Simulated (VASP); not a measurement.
# CaMg3 (Pm-3m) in VASP: further runs, part 2 of 2

VASP 6.6.1.

## (3) Single point, PBEsol

Input file INCAR:

```
SYSTEM = CaMg3
  ALGO = Normal
  EDIFF = 1E-6
  ENCUT = 600
  GGA = PS
  GGA_COMPAT = .False.
  ISIF = 2
  ISMEAR = 1
  LASPH = .True.
  LCHARG = .False.
  LREAL = .False.
  LWAVE = .False.
  NBANDS = 16
  NELM = 120
  PREC = Accurate
  SIGMA = 0.05
```

Input file KPOINTS:

```
k-points
0
Gamma
  5 5 5
  0 0 0
```

Input file POSCAR:

```
CaMg3
1.0
    4.7539470000      0.0000000000      0.0000000000
    0.0000000000      4.7539470000      0.0000000000
    0.0000000000      0.0000000000      4.7539470000
Ca Mg
1 3
Direct
    0.0000000000      0.0000000000      0.0000000000
    0.5000000000      0.5000000000      0.0000000000
    0.5000000000      0.0000000000      0.5000000000
    0.0000000000      0.5000000000      0.5000000000
```

Potentials or basis: VASP PAW PBE potentials, release 64 (Ca_sv, Mg).

The run is started by

```sh
$ cat potpaw_PBE.64/Ca_sv/POTCAR potpaw_PBE.64/Mg/POTCAR > POTCAR
$ mpirun -np 1 vasp_std > vasp.out
```

OUTCAR:

```text
SYSTEM = CaMg3
   EDIFF = 1E-6
   ENCUT = 600
   GGA = PS
   ISIF = 2
   ISMEAR = 1
   LASPH = .True.
   LREAL = .False.
   NELM = 120
   PREC = Accurate

 ion  position               nearest neighbor table
   1  0.000  0.000  0.000-   2 3.36   3 3.36   4 3.36   3 3.36   4 3.36   2 3.36   4 3.36   4 3.36
                             2 3.36   3 3.36   3 3.36   2 3.36
   2  0.500  0.500  0.000-   1 3.36   3 3.36   4 3.36   3 3.36   4 3.36   1 3.36   3 3.36   3 3.36
                             1 3.36   4 3.36   4 3.36   1 3.36
   3  0.500  0.000  0.500-   1 3.36   2 3.36   4 3.36   1 3.36   2 3.36   2 3.36   4 3.36   2 3.36
                             1 3.36   4 3.36   1 3.36   4 3.36
   4  0.000  0.500  0.500-   1 3.36   2 3.36   3 3.36   1 3.36   2 3.36   1 3.36   3 3.36   1 3.36
                             2 3.36   3 3.36   2 3.36   3 3.36

  LATTYP: Found a simple cubic cell.
 ALAT       =     4.7539470000

  Lattice vectors:

 A1 = (   4.7539470000,   0.0000000000,   0.0000000000)
 A2 = (   0.0000000000,   4.7539470000,   0.0000000000)
 A3 = (   0.0000000000,   0.0000000000,   4.7539470000)

Analysis of symmetry for initial positions (statically):
=====================================================================
 Subroutine PRICEL returns:
 Original cell was already a primitive cell.

 Routine SETGRP: Setting up the symmetry group for a
 simple cubic supercell.

 Subroutine GETGRP returns: Found 48 space group operations
 (whereof 48 operations were pure point group operations)
 out of a pool of 48 trial point group operations.

The static configuration has the point symmetry O_h .

Analysis of symmetry for dynamics (positions and initial velocities):
=====================================================================
 Subroutine PRICEL returns:
 Original cell was already a primitive cell.

 Routine SETGRP: Setting up the symmetry group for a
 simple cubic supercell.

 Subroutine GETGRP returns: Found 48 space group operations
 (whereof 48 operations were pure point group operations)
 out of a pool of 48 trial point group operations.

The dynamic configuration has the point symmetry O_h .

 Subroutine INISYM returns: Found 48 space group operations
 (whereof 48 operations are pure point group operations),
 and found     1 'primitive' translations

----------------------------------------------------------------------------------------

                                     Primitive cell

  volume of cell :     107.4393

  direct lattice vectors                    reciprocal lattice vectors
     4.753947000  0.000000000  0.000000000     0.210351525  0.000000000  0.000000000
     0.000000000  4.753947000  0.000000000     0.000000000  0.210351525  0.000000000
     0.000000000  0.000000000  4.753947000     0.000000000  0.000000000  0.210351525

  length of vectors
     4.753947000  4.753947000  4.753947000     0.210351525  0.210351525  0.210351525

  position of ions in fractional coordinates (direct lattice)
     0.000000000  0.000000000  0.000000000
     0.500000000  0.500000000  0.000000000
     0.500000000  0.000000000  0.500000000
     0.000000000  0.500000000  0.500000000
[... 33 lines left out ...]

 Following reciprocal coordinates:
            Coordinates               Weight
  0.000000  0.000000  0.000000      1.000000
  0.200000  0.000000  0.000000      6.000000
  0.400000  0.000000  0.000000      6.000000
  0.200000  0.200000  0.000000     12.000000
  0.400000  0.200000  0.000000     24.000000
  0.400000  0.400000  0.000000     12.000000
  0.200000  0.200000  0.200000      8.000000
  0.400000  0.200000  0.200000     24.000000
  0.400000  0.400000  0.200000     24.000000
  0.400000  0.400000  0.400000      8.000000
   k-points           NKPTS =     10   k-points in BZ     NKDIM =     10   number of bands    NBANDS=     16
   number of dos      NEDOS =    301   number of ions     NIONS =      4
   total plane-waves  NPLWV =  64000
   dimension x,y,z NGX =    40 NGY =   40 NGZ =   40
   dimension x,y,z NGXF=    80 NGYF=   80 NGZF=   80
   ions per type =               1   3
   NGX,Y,Z   is equivalent  to a cutoff of  13.99, 13.99, 13.99 a.u.
   NGXF,Y,Z  is equivalent  to a cutoff of  27.98, 27.98, 27.98 a.u.
 SYSTEM =  CaMg3
   PREC   = accura    normal or accurate (medium, high low for compatibility)
   ISTART =      0    job   : 0-new  1-cont  2-samecut
   ICHARG =      2    charge: 1-file 2-atom 10-const
   ISPIN  =      1    spin polarized calculation?
   LNONCOLLINEAR =      F non collinear calculations
   LSORBIT =      F    spin-orbit coupling
   LASPH  =      T    aspherical Exc in radial PAW
   ENCUT  =  600.0 eV  44.10 Ry    6.64 a.u.   9.49  9.49  9.49*2*pi/ulx,y,z
   NELM   =    120;   NELMIN=  2; NELMDL= -5     # of ELM steps
   EDIFF  = 0.1E-05   stopping-criterion for ELM
   LREAL  =      F    real-space projection
   EDIFFG = 0.1E-04   stopping-criterion for IOM
   NSW    =      0    number of steps for IOM
   IBRION =     -1    ionic relax: 0-MD 1-quasi-New 2-CG
   NFREE  =      0    steps in history (QN), initial steepest desc. (CG)
   ISIF   =      2    stress and relaxation
   ISYM   =      2    0-nonsym 1-usesym 2-fastsym
   POTIM  = 0.5000    time-step for ionic-motion
   TEBEG  =    0.0;   TEEND  =   0.0 temperature during run
   PSTRESS=    0.0 pullay stress
   NELECT =      16.0000    total number of electrons
   NUPDOWN=      -1.0000    fix difference up-down
   EMIN   =  10.00;   EMAX   =-10.00  energy-range for DOS
   EFERMI =   0.00;   METHOD = LEGACY
   ISMEAR =     1;   SIGMA  =   0.05  broadening in eV -4-tet -1-fermi 0-gaus
   EFERMI_NEDOS =   21; number of points for ismear=-14 and -15
   IALGO  =     38    algorithm
   IMIX   =      4    mixing-type and parameters
     AMIX     =   0.40;   BMIX     =  1.00
     AMIX_MAG =   1.60;   BMIX_MAG =  1.00
  volume/ion in A,a.u.               =      26.86       181.26
  Fermi-wavevector in a.u.,A,eV,Ry     =   0.867748  1.639807 10.245014  0.752987
  Thomas-Fermi vector in A             =   1.986327
   LORBIT       =      0    0 simple, 1 ext, 2 COOP (PROOUT), +10 PAW based schemes
   GGA     = PS    functional components
   LHFCALC =     F    Hartree Fock is set to
   AEXX    =    0.0000 exact exchange contribution
   IVDW    =     0    specifies the selected vdW correction
   LEPSILON=     F    determine dielectric tensor
   LRPA    =     F    only Hartree local field effects (RPA)
 non-spin polarized calculation
 Methfessel and Paxton  Order N= 1 SIGMA  =   0.05
  energy-cutoff  :      600.00
  volume of cell :      107.44
 maximum number of plane-waves:      3695
 NGX is ok and might be reduce to    40
   NGX = 19   NGY = 19   NGZ = 19

 number of electron      15.9999997 magnetization

 Free energy of the ion-electron system (eV)
  ---------------------------------------------------
  ext. energy  EPLUGINS =         0.00000000
  ---------------------------------------------------
  free energy    TOTEN  =        -7.45003905 eV

  energy without entropy =       -7.44827939  energy(sigma->0) =       -7.44945250

 E-fermi :   2.3547     XC(G=0):  -8.3952

 val. band max:        2.2898677746   @ k =   0.4000   0.4000   0.4000
 cond. band min:       2.3741046422   @ k =   0.4000   0.2000   0.0000
 fundamental gap:      0.0842368676
 Fermi energy:         2.3546580633

 k-point     1 :       0.0000    0.0000    0.0000
  band No.  band energies     occupation
      1     -38.7755      2.00000
      2     -19.8891      2.00000
      3     -19.8891      2.00000
      4     -19.8891      2.00000
      5      -3.6254      2.00000
      6       1.9556      2.00000
[... 167 lines left out ...]
      3     -19.8975      2.00000
      4     -19.8975      2.00000
      5      -0.6001      2.00000
      6       0.4827      2.00000
[... 8 lines left out ...]
     15       7.1507      0.00000
     16       7.1509      0.00000

------------------------ aborting loop because EDIFF is reached ----------------------------------------

  FORCE on cell =-STRESS in cart. coord.  units (eV):
  Direction    XX          YY          ZZ          XY          YZ          ZX
  --------------------------------------------------------------------------------------
  -------------------------------------------------------------------------------------
  Total       -0.2730958     -0.2730958     -0.2730958      0.0000000      0.0000000     -0.0000000
  in kB       -4.0725142     -4.0725142     -4.0725142      0.0000000      0.0000000     -0.0000000
  external PRESSURE =      -4.0725142 kB  Pullay stress =       0.0000000 kB

 VOLUME and BASIS-vectors are now :
 -----------------------------------------------------------------------------
  energy-cutoff  :      600.00
  volume of cell :      107.44
      direct lattice vectors                 reciprocal lattice vectors
     4.753947000  0.000000000  0.000000000     0.210351525  0.000000000  0.000000000
     0.000000000  4.753947000  0.000000000     0.000000000  0.210351525  0.000000000
     0.000000000  0.000000000  4.753947000     0.000000000  0.000000000  0.210351525

 POSITION                                       TOTAL-FORCE (eV/Angst)
 -----------------------------------------------------------------------------------
      0.00000      0.00000      0.00000         0.000000      0.000000      0.000000
      2.37697      2.37697      0.00000         0.000000      0.000000      0.000000
      2.37697      0.00000      2.37697         0.000000      0.000000      0.000000
      0.00000      2.37697      2.37697         0.000000      0.000000      0.000000
 -----------------------------------------------------------------------------------
    total drift:                               -0.000000     -0.000000      0.000000

  FREE ENERGIE OF THE ION-ELECTRON SYSTEM (eV)
  ---------------------------------------------------
  free  energy   TOTEN  =        -7.4500390539 eV

  energy  without entropy=       -7.4482793885  energy(sigma->0) =       -7.44945250
```

OSZICAR:

```text
N       E                     dE             d eps       ncg     rms          rms(c)
DAV:   1     0.830549436843E+02    0.83055E+02   -0.68024E+03   320   0.923E+02
DAV:   2    -0.487107384576E+01   -0.87926E+02   -0.85530E+02   408   0.197E+02
DAV:   3    -0.754431213288E+01   -0.26732E+01   -0.26410E+01   536   0.301E+01
DAV:   4    -0.764198144056E+01   -0.97669E-01   -0.97607E-01   432   0.456E+00
DAV:   5    -0.764429291590E+01   -0.23115E-02   -0.23113E-02   520   0.622E-01    0.288E+00
DAV:   6    -0.747380654746E+01    0.17049E+00   -0.25832E-01   400   0.297E+00    0.185E+00
DAV:   7    -0.745476127142E+01    0.19045E-01   -0.74871E-02   456   0.154E+00    0.828E-01
DAV:   8    -0.745016095286E+01    0.46003E-02   -0.11367E-02   392   0.916E-01    0.449E-02
DAV:   9    -0.745005987502E+01    0.10108E-03   -0.69369E-04   512   0.139E-01    0.292E-02
DAV:  10    -0.745004355793E+01    0.16317E-04   -0.78414E-05   392   0.703E-02    0.953E-03
DAV:  11    -0.745003837584E+01    0.51821E-05   -0.10402E-05   456   0.216E-02    0.611E-03
DAV:  12    -0.745003905390E+01   -0.67806E-06   -0.89427E-07   352   0.598E-03
   1 F= -.74500391E+01 E0= -.74494525E+01  d E =-.175967E-02
```

stdout:

```text
POSCAR found type information on POSCAR CaMg
 POSCAR found :  2 types and       4 ions
 scaLAPACK will be used
 -----------------------------------------------------------------------------
|                                                                             |
|                                                                             |
|     You enforced a specific xc type in the INCAR file but a different       |
|     I HOPE YOU KNOW WHAT YOU ARE DOING!                                     |
|                                                                             |
 -----------------------------------------------------------------------------

 LDA part: xc-table for (Slater+PW92), standard interpolation
 POSCAR, INCAR and KPOINTS ok, starting setup
 FFT: planning ... GRIDC
 FFT: planning ... GRID_SOFT
 FFT: planning ... GRID
 WAVECAR not read
 entering main loop
```

It took 27 s on 1 thread of AMD EPYC 7R43 (Zen 3), shared host; peak memory 0.21 GiB.

Results:

```yaml
Free_energy: -7.4500 eV
Pressure: -0.4 GPa
Band_gap_on_the_k_mesh: zero (bands 8 and 9 overlap by 1.01 eV)
```

Caveat: the PAW data sets were made with another functional, which shifts forces and pressure a little.

The gap in the log of VASP goes by the Fermi energy; the results here count the filled bands.